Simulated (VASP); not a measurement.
# CaOsO3 (Pm-3m) in VASP: a series of runs, part 2 of 2

VASP 6.6.1. Earlier steps stand in the parts before.

### 3 Single point, PBEsol

Input file INCAR:

```
SYSTEM = CaOsO3
ALGO     = Normal         ! electronic algorithm
EDIFF    = 1E-6           ! SCF threshold, eV
ENCUT    = 520            ! plane-wave cutoff, eV
GGA      = PS             ! functional
ISIF     = 2              ! what is computed and relaxed
ISMEAR   = 1              ! smearing method
LASPH    = .True.         ! aspherical terms in the spheres
LCHARG   = .True.         ! write CHGCAR
LELF     = .True.         ! ELF
LREAL    = .False.        ! projectors in reciprocal space
LVHAR    = .True.       
LWAVE    = .False.        ! write WAVECAR
NBANDS   = 26             ! bands
NELM     = 80             ! most SCF steps
PREC     = Accurate       ! precision mode
SIGMA    = 0.1            ! smearing width, eV
```

Input file KPOINTS:

```
k-points
0
Gamma
  5 5 5
  0 0 0
```

Input file POSCAR:

```
CaOsO3
1.0
    3.9521630000      0.0000000000      0.0000000000
    0.0000000000      3.9521630000      0.0000000000
    0.0000000000      0.0000000000      3.9521630000
Ca Os O
1 1 3
Direct
    0.0000000000      0.0000000000      0.0000000000
    0.4493947998      0.5000000000      0.5000000000
    0.5000000000      0.5000000000      0.0000000000
    0.5000000000      0.0000000000      0.5000000000
    0.0000000000      0.5000000000      0.5000000000
```

Potentials or basis: VASP PAW PBE potentials, release 64 (Ca_sv, Os, O).

Run with:

```bash
$ cat potpaw_PBE.64/Ca_sv/POTCAR potpaw_PBE.64/Os/POTCAR potpaw_PBE.64/O/POTCAR > POTCAR
$ mpirun -np 1 vasp_std > vasp.out
```

Run time: 35 s. Hardware: 1 thread of AMD EPYC 7R43 (Zen 3), shared host; peak memory 0.15 GiB.

It converged, with:

| Property | Result |
| --- | --- |
| Free energy | -37.3303 eV |
| Pressure | -0.3 GPa |
| Largest force | 6.098 eV/Å |
| Band gap on the k mesh | none (metal or under the smearing width) |

Forces on the atoms (eV/Å):
```
Ca  -0.387  0.000  0.000
Os   6.098  0.000  0.000
O   -0.153  0.000  0.000
O   -0.153  0.000  0.000
O   -5.405  0.000  0.000
```

Stress tensor (GPa, compression positive):
```
 4.04  0.00  0.00
 0.00 -2.44  0.00
 0.00  0.00 -2.44
```

Levels at points of the mesh, in eV from the Fermi level:
| k point | band 17 | band 18 | band 19 | band 20 | band 21 | band 22 |
| --- | --- | --- | --- | --- | --- | --- |
| (0.00, 0.00, 0.00) | -2.95 | -1.75 | -1.75 | 0.71 | 1.09 | 1.74 |

Caveat: the PAW data sets were made with another functional, which shifts forces and pressure a little.

### 4 Single point, PBEsol

Input file INCAR:

```
SYSTEM = CaOsO3
PREC = Accurate
ENCUT = 520
EDIFF = 1E-6
ISMEAR = 1
SIGMA = 0.1
LREAL = .FALSE.
LASPH = .TRUE.
NELM = 100
ALGO = Normal
ISIF = 2
LWAVE = .FALSE.
LCHARG = .FALSE.
GGA = PS
NBANDS = 26
```

Input file KPOINTS:

```
Automatic mesh
0
G
  5 5 5
  0 0 0
```

Edit POSCAR of step 3 so:

```diff
@@ -9,3 +9,3 @@
     0.0000000000      0.0000000000      0.0000000000
-    0.4493947998      0.5000000000      0.5000000000
+    0.4746973999      0.5000000000      0.5000000000
     0.5000000000      0.5000000000      0.0000000000
```

Potentials or basis: VASP PAW PBE potentials, release 64 (Ca_sv, Os, O).

Run with:

```bash
$ cat potpaw_PBE.64/Ca_sv/POTCAR potpaw_PBE.64/Os/POTCAR potpaw_PBE.64/O/POTCAR > POTCAR
$ mpirun -np 1 vasp_std > vasp.out
```

OUTCAR:

```text
SYSTEM = CaOsO3
   PREC = Accurate
   ENCUT = 520
   EDIFF = 1E-6
   ISMEAR = 1
   LREAL = .FALSE.
   LASPH = .TRUE.
   NELM = 100
   ISIF = 2
   GGA = PS

 ion  position               nearest neighbor table
   1  0.000  0.000  0.000-
   2  0.475  0.500  0.500-   5 1.88   4 1.98   3 1.98   3 1.98   4 1.98   5 2.08
   3  0.500  0.500  0.000-   2 1.98   2 1.98
   4  0.500  0.000  0.500-   2 1.98   2 1.98
   5  0.000  0.500  0.500-   2 1.88   2 2.08

  LATTYP: Found a simple cubic cell.
[... 716 lines left out ...]
  --------------------------------------------------------------------------------------
  -------------------------------------------------------------------------------------
  Total       -1.3499593     -2.2705128     -2.2705128      0.0000000      0.0000000     -0.0000000
  in kB      -35.0369835    -58.9291240    -58.9291240      0.0000000      0.0000000     -0.0000000
  external PRESSURE =     -50.9650772 kB  Pullay stress =       0.0000000 kB

 VOLUME and BASIS-vectors are now :
 -----------------------------------------------------------------------------
  energy-cutoff  :      520.00
  volume of cell :       61.73
      direct lattice vectors                 reciprocal lattice vectors
     3.952163000  0.000000000  0.000000000     0.253026001  0.000000000  0.000000000
     0.000000000  3.952163000  0.000000000     0.000000000  0.253026001  0.000000000
     0.000000000  0.000000000  3.952163000     0.000000000  0.000000000  0.253026001

 POSITION                                       TOTAL-FORCE (eV/Angst)
 -----------------------------------------------------------------------------------
      0.00000      0.00000      0.00000        -0.203635     -0.000000      0.000000
      1.87608      1.97608      1.97608         2.835972      0.000000     -0.000000
      1.97608      1.97608      0.00000        -0.168400     -0.000000      0.000000
      1.97608      0.00000      1.97608        -0.168400     -0.000000      0.000000
      0.00000      1.97608      1.97608        -2.295537     -0.000000      0.000000
 -----------------------------------------------------------------------------------
    total drift:                                0.000607      0.000000      0.000000

  FREE ENERGIE OF THE ION-ELECTRON SYSTEM (eV)
  ---------------------------------------------------
  free  energy   TOTEN  =       -37.7711369826 eV

  energy  without entropy=      -37.7639106622  energy(sigma->0) =      -37.76872821
```

OSZICAR:

```text
N       E                     dE             d eps       ncg     rms          rms(c)
DAV:   1     0.309156186419E+03    0.30916E+03   -0.18822E+04   936   0.139E+03
DAV:   2    -0.156766383060E+02   -0.32483E+03   -0.31064E+03  1076   0.395E+02
DAV:   3    -0.424010661065E+02   -0.26724E+02   -0.26233E+02  1144   0.105E+02
DAV:   4    -0.434081162813E+02   -0.10071E+01   -0.99496E+00  1582   0.191E+01
DAV:   5    -0.434263086418E+02   -0.18192E-01   -0.18139E-01  1108   0.226E+00    0.475E+01
DAV:   6    -0.380438671277E+02    0.53824E+01   -0.28036E+01  1340   0.366E+01    0.166E+01
DAV:   7    -0.378468905463E+02    0.19698E+00   -0.29461E+00  1340   0.132E+01    0.148E+01
DAV:   8    -0.378651840674E+02   -0.18294E-01   -0.70016E-01  1318   0.591E+00    0.413E+00
DAV:   9    -0.377783384533E+02    0.86846E-01   -0.35916E-01  1446   0.320E+00    0.190E+00
DAV:  10    -0.377712689187E+02    0.70695E-02   -0.35974E-02  1132   0.108E+00    0.526E-01
DAV:  11    -0.377711253958E+02    0.14352E-03   -0.30359E-03  1428   0.265E-01    0.416E-01
DAV:  12    -0.377711534682E+02   -0.28072E-04   -0.14083E-04  1300   0.786E-02    0.235E-01
DAV:  13    -0.377711377841E+02    0.15684E-04   -0.13452E-04  1232   0.715E-02    0.494E-02
DAV:  14    -0.377711369826E+02    0.80150E-06   -0.86403E-06  1228   0.158E-02
   1 F= -.37771137E+02 E0= -.37768728E+02  d E =-.722632E-02
```

It took 30 s on 1 thread of AMD EPYC 7R43 (Zen 3), shared host; peak memory 0.15 GiB.

What came out:

```yaml
Free_energy: -37.7711 eV
Pressure: -5.1 GPa
Largest_force: 2.836 eV/Å
Band_gap_on_the_k_mesh: none (metal or under the smearing width)
```

Forces in eV/Å, atoms in the order of the input:
```
Ca  -0.204  0.000  0.000
Os   2.836  0.000  0.000
O   -0.168  0.000  0.000
O   -0.168  0.000  0.000
O   -2.296  0.000  0.000
```

Caveat: the PAW data sets were made with another functional, which shifts forces and pressure a little. The run has no spin-orbit coupling, so splittings on Os are missing.

### 5 Single point, PBEsol

Input file INCAR:

```
SYSTEM = CaOsO3
PREC = Accurate
ENCUT = 520
EDIFF = 1E-6
ISMEAR = 1
SIGMA = 0.1
LREAL = .False.
LASPH = .True.
NELM = 80
ALGO = Normal
ISIF = 2
LWAVE = .False.
LCHARG = .True.
GGA = PS
LELF = .True.
LVHAR = .True.
NBANDS = 26
```

Input file KPOINTS:

```
Automatic mesh
0
Gamma
  5 5 5
  0 0 0
```

Edit POSCAR of step 4 so:

```diff
@@ -9,3 +9,3 @@
     0.0000000000      0.0000000000      0.0000000000
-    0.4746973999      0.5000000000      0.5000000000
+    0.5253026001      0.5000000000      0.5000000000
     0.5000000000      0.5000000000      0.0000000000
```

Run with:

```bash
$ cat potpaw_PBE.64/Ca_sv/POTCAR potpaw_PBE.64/Os/POTCAR potpaw_PBE.64/O/POTCAR > POTCAR
$ mpirun -np 1 vasp_std > vasp.out
```

It took 30 s on 1 thread of AMD EPYC 7R43 (Zen 3), shared host; peak memory 0.15 GiB.

It converged, with:

```yaml
Free_energy: -37.7711 eV
Pressure: -5.1 GPa
Largest_force: 2.836 eV/Å
Band_gap_on_the_k_mesh: none (metal or under the smearing width)
```

Forces in eV/Å, atoms in the order of the input:
```
Ca   0.204  0.000  0.000
Os  -2.836  0.000  0.000
O    0.168  0.000  0.000
O    0.168  0.000  0.000
O    2.296  0.000  0.000
```

Stress tensor (GPa, compression positive):
```
-3.51  0.00  0.00
 0.00 -5.90  0.00
 0.00  0.00 -5.90
```

Levels at points of the mesh, in eV from the Fermi level:
| k point | band 17 | band 18 | band 19 | band 20 | band 21 | band 22 |
| --- | --- | --- | --- | --- | --- | --- |
| (0.00, 0.00, 0.00) | -2.98 | -2.45 | -2.45 | 0.57 | 0.70 | 1.88 |

Caveat: the PAW data sets were made with another functional, which shifts forces and pressure a little. The run has no spin-orbit coupling, so splittings on Os are missing.

### 6 Single point, PBEsol

Input file INCAR:

```
ALGO = Normal
EDIFF = 1E-6
ENCUT = 520
GGA = PS
ISIF = 2
ISMEAR = 1
LASPH = T
LCHARG = F
LREAL = F
LWAVE = F
NBANDS = 26
NELM = 100
PREC = Accurate
SIGMA = 0.1
```

Input file KPOINTS:

```
k-points
0
Gamma
  5 5 5
```

Edit POSCAR of step 5 so:

```diff
@@ -9,3 +9,3 @@
     0.0000000000      0.0000000000      0.0000000000
-    0.5253026001      0.5000000000      0.5000000000
+    0.5506052002      0.5000000000      0.5000000000
     0.5000000000      0.5000000000      0.0000000000
```

Potentials or basis: VASP PAW PBE potentials, release 64 (Ca_sv, Os, O).

Run with:

```bash
$ cat potpaw_PBE.64/Ca_sv/POTCAR potpaw_PBE.64/Os/POTCAR potpaw_PBE.64/O/POTCAR > POTCAR
$ mpirun -np 1 vasp_std > vasp.out
```

Run time: 30 s. Hardware: 1 thread of AMD EPYC 7R43 (Zen 3), shared host; peak memory 0.15 GiB.

Results (log left out):

```yaml
Free_energy: -37.3303 eV
Pressure: -0.3 GPa
Largest_force: 6.098 eV/Å
Band_gap_on_the_k_mesh: none (metal or under the smearing width)
```

Forces on the atoms (eV/Å):
```
Ca   0.387  0.000  0.000
Os  -6.098  0.000  0.000
O    0.153  0.000  0.000
O    0.153  0.000  0.000
O    5.405  0.000  0.000
```

Stress tensor (GPa, compression positive):
```
 4.04  0.00  0.00
 0.00 -2.44  0.00
 0.00  0.00 -2.44
```

Levels at points of the mesh, in eV from the Fermi level:
```
           k point  band 15  band 16  band 17  band 18  band 19  band 20  band 21  band 22  band 23  band 24
(0.00, 0.00, 0.00)    -3.68    -3.68    -2.95    -1.75    -1.75     0.71     1.09     1.74     1.92     2.07
```

Caveat: the PAW data sets were made with another functional, which shifts forces and pressure a little. Spin-orbit coupling is left out, which matters for the levels of Os.
